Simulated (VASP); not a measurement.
# SrIr2 (Fd-3m) in VASP: notebook

SrIr2 is run at these levels: r2SCAN; tasks: single point.

All numbers are computed with VASP 6.6.1; they aren't measurements. Logs are shortened: lines on timing, memory, paths and dates and some standing lists are left out, and cuts for length are marked.

### Step 1. The cell of the first run

It takes space group Fd-3m (No. 227, cubic). Conventional cell: a = 7.750 Å, b = 7.750 Å, c = 7.750 Å, α = 90.00°, β = 90.00°, γ = 90.00°. Within 4.2 Å of Sr (site symmetry -43m) lie 12 Ir at 3.21 Å and 4 Sr at 3.36 Å. Within 3.6 Å of Ir (site symmetry -3m) lie 6 Ir at 2.74 Å and 6 Sr at 3.21 Å.

### Step 2. Single point, r2SCAN

POSCAR

```
SrIr2
1.0
    0.0000000000      3.8750860000      3.8750860000
    3.8750860000      0.0000000000      3.8750860000
    3.8750860000      3.8750860000      0.0000000000
Sr Ir
2 4
Direct
    0.0000000000      0.0000000000      0.0000000000
    0.2500000000      0.2500000000      0.2500000000
    0.6250000000      0.6250000000      0.6250000000
    0.1250000000      0.6250000000      0.6250000000
    0.6250000000      0.6250000000      0.1250000000
    0.6250000000      0.1250000000      0.6250000000
```

INCAR.step1

```
SYSTEM = SrIr2
PREC = Accurate ; ENCUT = 520
ISMEAR = -1 ; SIGMA = 0.1
LREAL = .False. ; LASPH = .True.
NELM = 80 ; NBANDS = 37
GGA = PE ; ALGO = Normal
EDIFF = 1E-4 ; LWAVE = .True.
LCHARG = .False.
```

INCAR.step2

```
SYSTEM = SrIr2
PREC = Accurate ; ENCUT = 520
EDIFF = 1E-6 ; ISMEAR = -1
SIGMA = 0.1 ; LREAL = .False.
LASPH = .True. ; NELM = 80
ALGO = Normal ; ISIF = 2
LWAVE = .False. ; LCHARG = .False.
METAGGA = R2SCAN ; LMIXTAU = .True.
NBANDS = 37 ; ISTART = 1
```

KPOINTS

```
regular mesh
0
Gamma
  8 8 8
  0 0 0
```

Potentials or basis: VASP PAW PBE potentials, release 64 (Sr_sv, Ir).

On the command line:

```
$ cat potpaw_PBE.64/Sr_sv/POTCAR potpaw_PBE.64/Ir/POTCAR > POTCAR
$ cp INCAR.step1 INCAR
$ mpirun -np 1 vasp_std > vasp.out
$ cp INCAR.step2 INCAR
$ mpirun -np 1 vasp_std > vasp.out
```

OUTCAR:

```text
SYSTEM = SrIr2
   PREC = Accurate
   ENCUT = 520
   EDIFF = 1E-6
   ISMEAR = -1
   LREAL = .False.
   LASPH = .True.
   NELM = 80
   ISIF = 2
   METAGGA = R2SCAN
   ISTART = 1

 ion  position               nearest neighbor table
   1  0.000  0.000  0.000-   3 3.21   5 3.21   6 3.21   3 3.21   4 3.21   5 3.21   3 3.21   4 3.21
                             6 3.21   4 3.21   5 3.21   6 3.21   2 3.36   2 3.36   2 3.36   2 3.36
   2  0.250  0.250  0.250-   4 3.21   5 3.21   6 3.21   3 3.21   4 3.21   6 3.21   3 3.21   4 3.21
                             5 3.21   3 3.21   5 3.21   6 3.21   1 3.36   1 3.36   1 3.36   1 3.36
   3  0.625  0.625  0.625-   4 2.74   5 2.74   6 2.74   5 2.74   6 2.74   4 2.74   1 3.21   2 3.21
                             1 3.21   2 3.21   1 3.21   2 3.21
   4  0.125  0.625  0.625-   3 2.74   5 2.74   6 2.74   3 2.74   5 2.74   6 2.74   2 3.21   1 3.21
                             1 3.21   2 3.21   2 3.21   1 3.21
   5  0.625  0.625  0.125-   3 2.74   3 2.74   4 2.74   6 2.74   6 2.74   4 2.74   1 3.21   2 3.21
                             1 3.21   2 3.21   1 3.21   2 3.21
   6  0.625  0.125  0.625-   3 2.74   5 2.74   3 2.74   4 2.74   5 2.74   4 2.74   2 3.21   1 3.21
                             2 3.21   2 3.21   1 3.21   1 3.21

  LATTYP: Found a face centered cubic cell.
 ALAT       =     7.7501720000

  Lattice vectors:

 A1 = (   0.0000000000,   3.8750860000,   3.8750860000)
 A2 = (   3.8750860000,   0.0000000000,   3.8750860000)
 A3 = (   3.8750860000,   3.8750860000,   0.0000000000)

Analysis of symmetry for initial positions (statically):
=====================================================================
 Subroutine PRICEL returns:
 Original cell was already a primitive cell.

 Routine SETGRP: Setting up the symmetry group for a
 face centered cubic supercell.

 Subroutine GETGRP returns: Found 48 space group operations
 (whereof 24 operations were pure point group operations)
 out of a pool of 48 trial point group operations.

The static configuration has the point symmetry T_d .
 The point group associated with its full space group is O_h .

Analysis of symmetry for dynamics (positions and initial velocities):
=====================================================================
 Subroutine PRICEL returns:
 Original cell was already a primitive cell.

 Routine SETGRP: Setting up the symmetry group for a
 face centered cubic supercell.

 Subroutine GETGRP returns: Found 48 space group operations
 (whereof 24 operations were pure point group operations)
 out of a pool of 48 trial point group operations.

[... 113 lines left out ...]
   IBRION =     -1    ionic relax: 0-MD 1-quasi-New 2-CG
   NFREE  =      0    steps in history (QN), initial steepest desc. (CG)
   ISIF   =      2    stress and relaxation
   ISYM   =      2    0-nonsym 1-usesym 2-fastsym
   POTIM  = 0.5000    time-step for ionic-motion
   TEBEG  =    0.0;   TEEND  =   0.0 temperature during run
   PSTRESS=    0.0 pullay stress
   NELECT =      56.0000    total number of electrons
   NUPDOWN=      -1.0000    fix difference up-down
   EMIN   =  10.00;   EMAX   =-10.00  energy-range for DOS
   EFERMI =   0.00;   METHOD = LEGACY
   ISMEAR =    -1;   SIGMA  =   0.10  broadening in eV -4-tet -1-fermi 0-gaus
   EFERMI_NEDOS =   21; number of points for ismear=-14 and -15
   IALGO  =     38    algorithm
   IMIX   =      4    mixing-type and parameters
     AMIX     =   0.40;   BMIX     =  1.00
     AMIX_MAG =   1.60;   BMIX_MAG =  1.00
  volume/ion in A,a.u.               =      19.40       130.89
  Fermi-wavevector in a.u.,A,eV,Ry     =   1.282861  2.424255 22.391537  1.645732
  Thomas-Fermi vector in A             =   2.415147
   LORBIT       =      0    0 simple, 1 ext, 2 COOP (PROOUT), +10 PAW based schemes
   METAGGA = R2SCAN    functional components
   LHFCALC =     F    Hartree Fock is set to
   AEXX    =    0.0000 exact exchange contribution
   IVDW    =     0    specifies the selected vdW correction
   LEPSILON=     F    determine dielectric tensor
   LRPA    =     F    only Hartree local field effects (RPA)
 non-spin polarized calculation
  energy-cutoff  :      520.00
  volume of cell :      116.38
 maximum number of plane-waves:      3156
 NGX is ok and might be reduce to    42
   NGX = 21   NGY = 21   NGZ = 21

 number of electron      55.9999999 magnetization

 Free energy of the ion-electron system (eV)
  ---------------------------------------------------
  ext. energy  EPLUGINS =         0.00000000
  ---------------------------------------------------
  free energy    TOTEN  =      -241.79660315 eV

  energy without entropy =     -241.61039876  energy(sigma->0) =     -241.70350095

 E-fermi :   5.7555     XC(G=0): -12.6178

 val. band max:        5.7459160699   @ k =  -0.3750   0.3750   0.0000
 cond. band min:       5.7652311682   @ k =   0.5000   0.0000   0.0000
 fundamental gap:      0.0193150982
 Fermi energy:         5.7554756288

 k-point     1 :       0.0000    0.0000    0.0000
  band No.  band energies     occupation
      1     -29.8272      2.00000
      2     -29.6341      2.00000
      3     -11.5599      2.00000
      4     -11.5599      2.00000
      5     -11.5599      2.00000
      6     -11.0677      2.00000
[... 949 lines left out ...]
     36      10.0733      0.00000
     37      10.8808      0.00000

 [... further k-points ...]

------------------------ aborting loop because EDIFF is reached ----------------------------------------

  FORCE on cell =-STRESS in cart. coord.  units (eV):
  Direction    XX          YY          ZZ          XY          YZ          ZX
  --------------------------------------------------------------------------------------
  -------------------------------------------------------------------------------------
  Total       -1.6540361     -1.6540361     -1.6540361     -0.0000000      0.0000000      0.0000000
  in kB      -22.7709698    -22.7709698    -22.7709698     -0.0000000      0.0000000      0.0000000
  external PRESSURE =     -22.7709698 kB  Pullay stress =       0.0000000 kB

 VOLUME and BASIS-vectors are now :
 -----------------------------------------------------------------------------
  energy-cutoff  :      520.00
  volume of cell :      116.38
      direct lattice vectors                 reciprocal lattice vectors
     0.000000000  3.875086000  3.875086000    -0.129029394  0.129029394  0.129029394
     3.875086000  0.000000000  3.875086000     0.129029394 -0.129029394  0.129029394
     3.875086000  3.875086000  0.000000000     0.129029394  0.129029394 -0.129029394

 POSITION                                       TOTAL-FORCE (eV/Angst)
 -----------------------------------------------------------------------------------
      0.00000      0.00000      0.00000         0.000000      0.000000      0.000000
      1.93754      1.93754      1.93754        -0.000000     -0.000000     -0.000000
      4.84386      4.84386      4.84386        -0.000000     -0.000000      0.000000
      4.84386      2.90631      2.90631        -0.000000     -0.000000      0.000000
      2.90631      2.90631      4.84386        -0.000000     -0.000000      0.000000
      2.90631      4.84386      2.90631        -0.000000     -0.000000      0.000000
 -----------------------------------------------------------------------------------
    total drift:                                0.000000      0.000000      0.000000

  FREE ENERGIE OF THE ION-ELECTRON SYSTEM (eV)
  ---------------------------------------------------
  free  energy   TOTEN  =      -241.7966031528 eV

  energy  without entropy=     -241.6103987571  energy(sigma->0) =     -241.70350095
```

Run time: 4.3 min. Hardware: 1 thread of Intel Xeon 6975P-C (Granite Rapids), shared host; peak memory 0.34 GiB.

Results:

```yaml
Free_energy: -241.7966 eV
Pressure: -2.3 GPa
Band_gap_on_the_k_mesh: zero (bands 28 and 29 overlap by 1.22 eV)
```

Caveat: the PAW data sets were made with another functional, which shifts forces and pressure a little; spin-orbit coupling is left out, which moves the levels of the heavy elements.

### Step 3. Single point, r2SCAN

This run uses another cell than the first one, of 19.78 Å³/atom.

Changes to POSCAR since step 2:

```diff
@@ -2,5 +2,5 @@
 1.0
-    0.0000000000      3.8750860000      3.8750860000
-    3.8750860000      0.0000000000      3.8750860000
-    3.8750860000      3.8750860000      0.0000000000
+    0.0000000000      3.9002496000      3.9002496000
+    3.9002496000      0.0000000000      3.9002496000
+    3.9002496000      3.9002496000      0.0000000000
 Sr Ir
```

INCAR.step1

```
ALGO = Normal
EDIFF = 1E-4
ENCUT = 520
GGA = PE
ISMEAR = -1
LASPH = T
LCHARG = F
LREAL = F
LWAVE = T
NBANDS = 37
NELM = 60
PREC = Accurate
SIGMA = 0.1
```

INCAR.step2

```
ALGO = Normal
EDIFF = 1E-6
ENCUT = 520
ISIF = 2
ISMEAR = -1
ISTART = 1
LASPH = T
LCHARG = F
LMIXTAU = T
LREAL = F
LWAVE = F
METAGGA = R2SCAN
NBANDS = 37
NELM = 60
PREC = Accurate
SIGMA = 0.1
```

KPOINTS

```
k-points
0
Gamma
  8 8 8
```

Potentials or basis: VASP PAW PBE potentials, release 64 (Sr_sv, Ir).

On the command line:

```
$ cat potpaw_PBE.64/Sr_sv/POTCAR potpaw_PBE.64/Ir/POTCAR > POTCAR
$ cp INCAR.step1 INCAR
$ mpirun -np 1 vasp_std > vasp.out
$ cp INCAR.step2 INCAR
$ mpirun -np 1 vasp_std > vasp.out
```

It took 4.1 min on 1 thread of Intel Xeon 6975P-C (Granite Rapids), shared host; peak memory 0.34 GiB.

The run converged. Its results:

```yaml
Free_energy: -241.7447 eV
Pressure: -5.1 GPa
Band_gap_on_the_k_mesh: zero (bands 28 and 29 overlap by 1.25 eV)
```

Levels at points of the mesh, in eV from the Fermi level:
| k point | band 24 | band 25 | band 26 | band 27 | band 28 | band 29 | band 30 | band 31 | band 32 | band 33 |
| --- | --- | --- | --- | --- | --- | --- | --- | --- | --- | --- |
| (0.00, 0.00, 0.00) | -0.31 | -0.19 | -0.19 | 1.09 | 1.09 | 1.26 | 1.44 | 1.44 | 1.44 | 2.26 |
| (0.50, 0.00, 0.00) | -1.73 | -0.44 | -0.44 | -0.41 | 0.01 | 0.01 | 1.96 | 2.26 | 2.73 | 2.73 |
| (0.50, 0.50, 0.00) | -1.98 | -1.62 | -1.62 | -0.31 | -0.31 | -0.15 | -0.15 | 2.03 | 2.03 | 3.96 |

Caveat: the cell stands under tension; the PAW data sets were made with another functional, which shifts forces and pressure a little; spin-orbit coupling is left out, which moves the levels of the heavy elements.

### Step 4. Single point, r2SCAN

This run uses another cell than the first one, of 20.16 Å³/atom.

Changes to POSCAR since step 3:

```diff
@@ -2,5 +2,5 @@
 1.0
-    0.0000000000      3.9002496000      3.9002496000
-    3.9002496000      0.0000000000      3.9002496000
-    3.9002496000      3.9002496000      0.0000000000
+    0.0000000000      3.9250926200      3.9250926200
+    3.9250926200      0.0000000000      3.9250926200
+    3.9250926200      3.9250926200      0.0000000000
 Sr Ir
```

INCAR.step1

```
SYSTEM = SrIr2
PREC = Accurate
ENCUT = 520
ISMEAR = -1
SIGMA = 0.1
LREAL = .FALSE.
LASPH = .TRUE.
NELM = 80
NBANDS = 37
GGA = PE
ALGO = Normal
EDIFF = 1E-4
LWAVE = .TRUE.
LCHARG = .FALSE.
```

INCAR.step2

```
SYSTEM = SrIr2
PREC = Accurate
ENCUT = 520
EDIFF = 1E-7
ISMEAR = -1
SIGMA = 0.1
LREAL = .FALSE.
LASPH = .TRUE.
NELM = 80
ALGO = Normal
ISIF = 2
LWAVE = .FALSE.
LCHARG = .FALSE.
METAGGA = R2SCAN
LMIXTAU = .TRUE.
NBANDS = 37
ISTART = 1
```

KPOINTS

```
Automatic mesh
0
G
  8 8 8
  0 0 0
```

On the command line:

```
$ cat potpaw_PBE.64/Sr_sv/POTCAR potpaw_PBE.64/Ir/POTCAR > POTCAR
$ cp INCAR.step1 INCAR
$ mpirun -np 1 vasp_std > vasp.out
$ cp INCAR.step2 INCAR
$ mpirun -np 1 vasp_std > vasp.out
```

Wall time 4.2 min (1 thread of Intel Xeon 6975P-C (Granite Rapids), shared host); peak memory 0.34 GiB.

It converged, with:

```yaml
Free_energy: -241.6556 eV
Pressure: -7.5 GPa
Band_gap_on_the_k_mesh: zero (bands 28 and 29 overlap by 1.29 eV)
```

Levels at points of the mesh, in eV from the Fermi level:
```
           k point  band 26  band 27  band 28  band 29  band 30  band 31
(0.00, 0.00, 0.00)    -0.19     1.12     1.12     1.24     1.43     1.43
(0.50, 0.00, 0.00)    -0.43    -0.40     0.00     0.00     1.93     2.18
(0.50, 0.50, 0.00)    -1.58    -0.30    -0.30    -0.15    -0.15     2.00
```

Caveat: the cell stands under tension; the PAW data sets were made with another functional, which shifts forces and pressure a little; spin-orbit coupling is left out, which moves the levels of the heavy elements.

### Step 5. Overview

```csv
cell,gap on the mesh (eV),pressure (GPa)
"a = 5.480 Å, angles 60.0°, 6 atoms",none,-2.3
"a = 5.516 Å, angles 60.0°, 6 atoms",none,-5.1
"a = 5.551 Å, angles 60.0°, 6 atoms",none,-7.5
```

Alike in all rows: task single point; level r2SCAN; potentials or basis VASP PAW PBE potentials, release 64 (Sr_sv, Ir); no spin polarisation; k mesh 8 × 8 × 8; cutoff (eV) 520; smearing fermi-dirac 0.1 eV.

Caveats: the PAW data sets were made with another functional, which shifts forces and pressure a little; spin-orbit coupling is left out, which moves the levels of the heavy elements; the cell stands under tension (at least some runs).

Absolute energies hang on the potentials; compare differences alone.
